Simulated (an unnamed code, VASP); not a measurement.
# ZnInGaO4: VASP beside the unnamed code, part 2 of 2

Wanted: the spread between two codes on one cell, functional and k mesh. The cell is taken from a series of runs on this material, whose earlier steps may have relaxed, scaled, displaced or heated it; both programs get it as it stands.

VASP 6.6.1 and the unnamed code.

So far: The structure; the unnamed code: single point, HSE06.

## (3) VASP: single point, HSE06

Level of this step: HSE06; plane waves and PAW (Zn, In_d, Ga_d, O) (VASP).

The same cell, functional and mesh now go to VASP, with its own data sets.

Lines of VASP's logs that name or quote its potential files are left out.

The run reads the wave functions of an earlier VASP run, which isn't shown here.

File INCAR:

```
SYSTEM = ZnInGaO4
PREC = Accurate
ENCUT = 520
EDIFF = 1E-06
NELM = 100
ISMEAR = 0
SIGMA = 0.01
LREAL = .FALSE.
ALGO = Normal
LHFCALC = .TRUE.
AEXX = 0.25
GGA = PE
HFSCREEN = 0.208
LASPH = .TRUE.
NBANDS = 38
PRECFOCK = Fast
LORBIT = 11
LWAVE = .FALSE.
LCHARG = .FALSE.
KPAR = 8
ISIF = 2
```

File POSCAR:

```
ZnInGaO4
1.0
    1.7307366739      0.9992412846      8.9748076259
   -1.7307366739      0.9992412846      8.9748076259
    0.0000000000     -1.9984825692      8.9748076259
Zn In Ga O
1 1 1 4
Direct
    0.2185268137      0.2185268137      0.2185268137
    0.0034715079      0.0034715079      0.0034715079
    0.7868561137      0.7868561137      0.7868561137
    0.2959422028      0.2959422028      0.2959422028
    0.7111831443      0.7111831443      0.7111831443
    0.1211783336      0.1211783336      0.1211783336
    0.8628428841      0.8628428841      0.8628428841
```

File KPOINTS:

```
Automatic mesh
0
Gamma
4 4 4
0 0 0
```

PAW data sets: Zn, In_d, Ga_d and O (PBE family, release 64).

Launch:

```bash
$ mpirun -np 8 vasp_std
```

Numbers of over 12 decimals in the logs are rounded to 6 here.

Log:

```text
[banner, memory and clock lines left out]
running    8 mpi-ranks, on    1 nodes
 distrk:  each k-point on    1 cores,    8 groups
 distr:  one band on    1 cores,    1 groups

 POSCAR found type information on POSCAR ZnInGaO
 POSCAR found :  4 types and       7 ions
|                                                                             |
|           W    W    AA    RRRRR   N    N  II  N    N   GGGG   !!!           |
|           W    W   A  A   R    R  NN   N  II  NN   N  G    G  !!!           |
|           W    W  A    A  R    R  N N  N  II  N N  N  G       !!!           |
|           W WW W  AAAAAA  RRRRR   N  N N  II  N  N N  G  GGG   !            |
|           WW  WW  A    A  R   R   N   NN  II  N   NN  G    G                |
|           W    W  A    A  R    R  N    N  II  N    N   GGGG   !!!           |
|                                                                             |
|     For optimal performance we recommend to set                             |
|       NCORE = 2 up to number-of-cores-per-socket                            |
|     NCORE specifies how many cores store one orbital (NPAR=cpu/NCORE).      |
|     This setting can greatly improve the performance of VASP for DFT.       |
|     The default, NCORE=1 might be grossly inefficient on modern             |
|     multi-core architectures or massively parallel machines. Do your        |
|     Unfortunately you need to use the default for GW and RPA                |
|     calculations (for HF NCORE is supported but not extensively tested      |
|     yet).                                                                   |
|                                                                             |

 LDA part: xc-table for (Slater+PW92), standard interpolation
 found WAVECAR, reading the header
 POSCAR, INCAR and KPOINTS ok, starting setup
 FFT: planning ... GRIDC
 FFT: planning ... GRID_SOFT
 FFT: planning ... GRID
 reading WAVECAR
 the WAVECAR file was read successfully
 initial charge from wavefunction
 entering main loop
       N       E                     dE             d eps       ncg     rms          rms(c)
DAV:   1    -0.470551955253E+02   -0.47055E+02   -0.19225E+00  1338   0.347E+01    0.206E+00
DAV:   2    -0.470723823699E+02   -0.17187E-01   -0.55438E-01  1168   0.845E+00    0.314E+00
DAV:   3    -0.470705872658E+02    0.17951E-02   -0.61219E-02  1536   0.238E+00    0.309E+00
DAV:   4    -0.470687316708E+02    0.18556E-02   -0.52832E-03  1210   0.671E-01    0.183E+00
DAV:   5    -0.470679989995E+02    0.73267E-03   -0.10399E-03  1242   0.261E-01    0.112E+00
DAV:   6    -0.470677601615E+02    0.23884E-03   -0.12609E-04  1324   0.109E-01    0.695E-01
DAV:   7    -0.470676831226E+02    0.77039E-04   -0.56678E-05  1390   0.678E-02    0.433E-01
DAV:   8    -0.470676620838E+02    0.21039E-04   -0.17625E-05  1248   0.353E-02    0.263E-01
DAV:   9    -0.470676557825E+02    0.63012E-05   -0.54795E-06  1194   0.198E-02    0.158E-01
DAV:  10    -0.470676541765E+02    0.16060E-05   -0.19610E-06   852   0.114E-02    0.950E-02
DAV:  11    -0.470676537756E+02    0.40091E-06   -0.60058E-07   626   0.759E-03
   1 F= -.47067654E+02 E0= -.47067654E+02  d E =-.241340E-16
```

Parts of OUTCAR (step 3):

```text
ion  position               nearest neighbor table
   1  0.219  0.219  0.219-   4 2.08   7 2.09   7 2.09   7 2.09
   2  0.003  0.003  0.003-   4 2.28   4 2.28   4 2.28   5 2.28   5 2.28   5 2.28
   3  0.787  0.787  0.787-   6 2.00   6 2.00   6 2.00   5 2.04   7 2.05
   4  0.296  0.296  0.296-   1 2.08   2 2.28   2 2.28   2 2.28
   5  0.711  0.711  0.711-   3 2.04   2 2.28   2 2.28   2 2.28
   6  0.121  0.121  0.121-   3 2.00   3 2.00   3 2.00
   7  0.863  0.863  0.863-   3 2.05   1 2.09   1 2.09   1 2.09

  LATTYP: Found a trigonal (rhomboedric) cell.
 ALAT       =     9.1946236737
 COS(alpha) =     0.9291362598

 Subroutine GETGRP returns: Found  6 space group operations
 (whereof  6 operations were pure point group operations)

The static configuration has the point symmetry C_3v.

 Found     13 irreducible k-points:

   k-points           NKPTS =     13   k-points in BZ     NKDIM =     64   number of bands    NBANDS=     38

   dimension x,y,z NGX =    70 NGY =   70 NGZ =   70
   dimension x,y,z NGXF=   140 NGYF=  140 NGZF=  140

   ENCUT  =  520.0 eV  38.22 Ry    6.18 a.u.  17.10 17.10 17.10*2*pi/ulx,y,z

   NELECT =      62.0000    total number of electrons

 k-points in reciprocal lattice and weights: Automatic mesh
   0.00000000  0.00000000  0.00000000       0.016
   0.25000000 -0.00000000  0.00000000       0.094
   0.50000000 -0.00000000  0.00000000       0.047
   0.25000000  0.25000000  0.00000000       0.094
   0.50000000  0.25000000  0.00000000       0.188
  -0.25000000  0.25000000  0.00000000       0.094
   0.50000000  0.50000000  0.00000000       0.047
   0.25000000  0.25000000  0.25000000       0.031
   0.50000000  0.25000000  0.25000000       0.094
  -0.25000000  0.25000000  0.25000000       0.094
   0.50000000  0.50000000  0.25000000       0.094
  -0.25000000  0.50000000  0.25000000       0.094
   0.50000000  0.50000000  0.50000000       0.016

  exchange ACFDT corr.  =         0.00000000  see jH, gK, PRB 81, 115126

 average (electrostatic) potential at core
       1 -26.4115       2 -90.5136       3 -59.2600       4 -64.7246       5 -64.8570
       6 -65.1870       7 -64.6538

 E-fermi :   1.4360

 k-point     1 :       0.0000    0.0000    0.0000
  band No.  band energies     occupation
    ...
     27       0.8995      2.00000
     28       0.8995      2.00000
     29       1.1520      2.00000
     30       1.3785      2.00000
     31       1.3785      2.00000
     32       3.6944      0.00000
     33       6.8894      0.00000
     34       7.6341      0.00000
     35       8.7361      0.00000
     36      13.0563      0.00000
    ...

 k-point     2 :       0.2500   -0.0000    0.0000
  band No.  band energies     occupation
    ...
     27       0.3550      2.00000
     28       0.7464      2.00000
     29       0.8629      2.00000
     30       1.1229      2.00000
     31       1.1507      2.00000
     32       6.2953      0.00000
     33       7.7308      0.00000
     34       8.5711      0.00000
     35      10.3015      0.00000
     36      11.4991      0.00000
    ...

 k-point     3 :       0.5000   -0.0000    0.0000
  band No.  band energies     occupation
    ...
     27      -0.4499      2.00000
     28       0.5093      2.00000
     29       0.6550      2.00000
     30       1.1312      2.00000
     31       1.2481      2.00000
     32       7.9335      0.00000
     33       8.5323      0.00000
     34       9.3119      0.00000
     35      10.1077      0.00000
     36      11.1809      0.00000
    ...

  Total      -10.1653976    -10.1653976     -9.8168299     -0.0000000      0.0000000      0.0000000
  in kB     -174.8868624   -174.8868624   -168.8900571     -0.0000000      0.0000000      0.0000000
  external PRESSURE =    -172.8879273 kB  Pullay stress =       0.0000000 kB

  energy-cutoff  :      520.00
  volume of cell :       93.13
      direct lattice vectors                 reciprocal lattice vectors
     1.730736674  0.999241285  8.974807626     0.288894323  0.166793215  0.037141000
    -1.730736674  0.999241285  8.974807626    -0.288894323  0.166793215  0.037141000
     0.000000000 -1.998482569  8.974807626     0.000000000 -0.333586430  0.037141000

 POSITION                                       TOTAL-FORCE (eV/Angst)
 -----------------------------------------------------------------------------------
      0.00000      0.00000      5.88371         0.000000     -0.000000     -0.049302
      0.00000      0.00000      0.09347         0.000000     -0.000000     -0.001119
      0.00000      0.00000     21.18565         0.000000     -0.000000      0.038800
      0.00000      0.00000      7.96807         0.000000      0.000000      0.271081
      0.00000      0.00000     19.14820         0.000000      0.000000     -0.057022
      0.00000      0.00000      3.26266         0.000000     -0.000000     -0.015542
      0.00000      0.00000     23.23155         0.000000     -0.000000     -0.186896
 -----------------------------------------------------------------------------------
    total drift:                               -0.000004     -0.000011     -0.001264

  FREE ENERGIE OF THE ION-ELECTRON SYSTEM (eV)
  ---------------------------------------------------
  free  energy   TOTEN  =       -47.0676537756 eV

  energy  without entropy=      -47.0676537756  energy(sigma->0) =      -47.06765378

 total charge
# of ion       s       p       d       tot
------------------------------------------
    1        0.367   0.354   9.894  10.616
    2        0.597   0.525  10.018  11.139
    3        0.624   0.630  10.178  11.432
    4        1.560   3.414   0.000   4.975
    5        1.564   3.435   0.000   4.998
    6        1.555   3.477   0.000   5.032
    7        1.554   3.440   0.000   4.995
--------------------------------------------------
tot          7.821  15.275  30.090  53.187

[... 3 further parts left out ...]
```

The run ends at a pressure of -17.29 GPa, with forces up to 0.27 eV/Å.

## (4) Comparison

Known differences besides the potentials themselves: exact exchange at q = 0 is treated differently, which shows on coarse meshes; VASP keeps PBE cores, the unnamed code makes them for the functional; fixed occupations in the unnamed code, narrow Gaussian smearing in VASP; the cutoff is 420 eV in the unnamed code and 520 eV in VASP; VASP takes a coarser grid for exact exchange (PRECFOCK = Fast). Total energies have different zeros and are not compared.

Compared:

| quantity | unnamed code | VASP | difference |
| --- | --- | --- | --- |
| gap on the k mesh (eV) | 2.343 | 2.313 | +0.030 |

A gap on the mesh is an upper bound, since the band edges may lie between its points.

## (5) What came out

```yaml
difference_in_gap_on_the_k_mesh_single_point_hse06: 0.030 eV
```

What this shows: The difference in gap on the k mesh is 0.030 eV (single point, HSE06), within the 0.08 eV picked in this series as the mark of a large difference. How closely two codes agree says nothing of how well the functional describes the real material.

[Lines on the potential files, build, host, timing and source positions are cut from VASP's logs without a mark.]

[Logs are printed without paths, hosts, clocks, repeated set-up lines and the standing remarks that a program may print on its own settings, such as how far it seeks lower states.]

[Hosts, paths, dates, database ids (printed as entryN), source tags and the programs' standing remarks are cut or masked in the printed files.]

[VASP runs that did not converge can be left out without a line of their own.]
